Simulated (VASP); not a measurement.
# InAs (zinc blende): computed properties

Level of theory: LDA (Ceperley-Alder, Perdew-Zunger), VASP's LDA PAW potentials (set 64) (plane waves; VASP).

| Property | Result |
|---|---|
| space group | F-43m (216) |
| cell | a = 6.032 Å, b = 6.032 Å, c = 6.032 Å, α = 90.00°, β = 90.00°, γ = 90.00° |
| volume per atom | 27.43 Å^3/atom |
| band gap (over mesh and band path) | none (metal, semimetal or under 0.01 eV) |
| band gap with spin-orbit coupling | none (metallic) |
| density | 5.74 g/cm³ |

```
InAs
1.0
    0.00000     3.01599     3.01599
    3.01599     0.00000     3.01599
    3.01599     3.01599     0.00000
In As
1 1
Direct
  0.00000   0.00000   0.00000
  0.25000   0.25000   0.25000
```

Measured: a 6.047 Å at 0 K (computed value off by -0.2 %), as given by Daniel Mejia-Rodriguez et al., Physical Review B (2018), arXiv:1807.09216 [static lattice: zero-point anharmonic expansion removed]. Unless said otherwise, spin-orbit coupling is left out, though it shifts the bands of the heavy elements here.

The compound is InAs in the zinc blende structure. It was relaxed first. Symmetry was kept, so distortions that lower it aren't found.
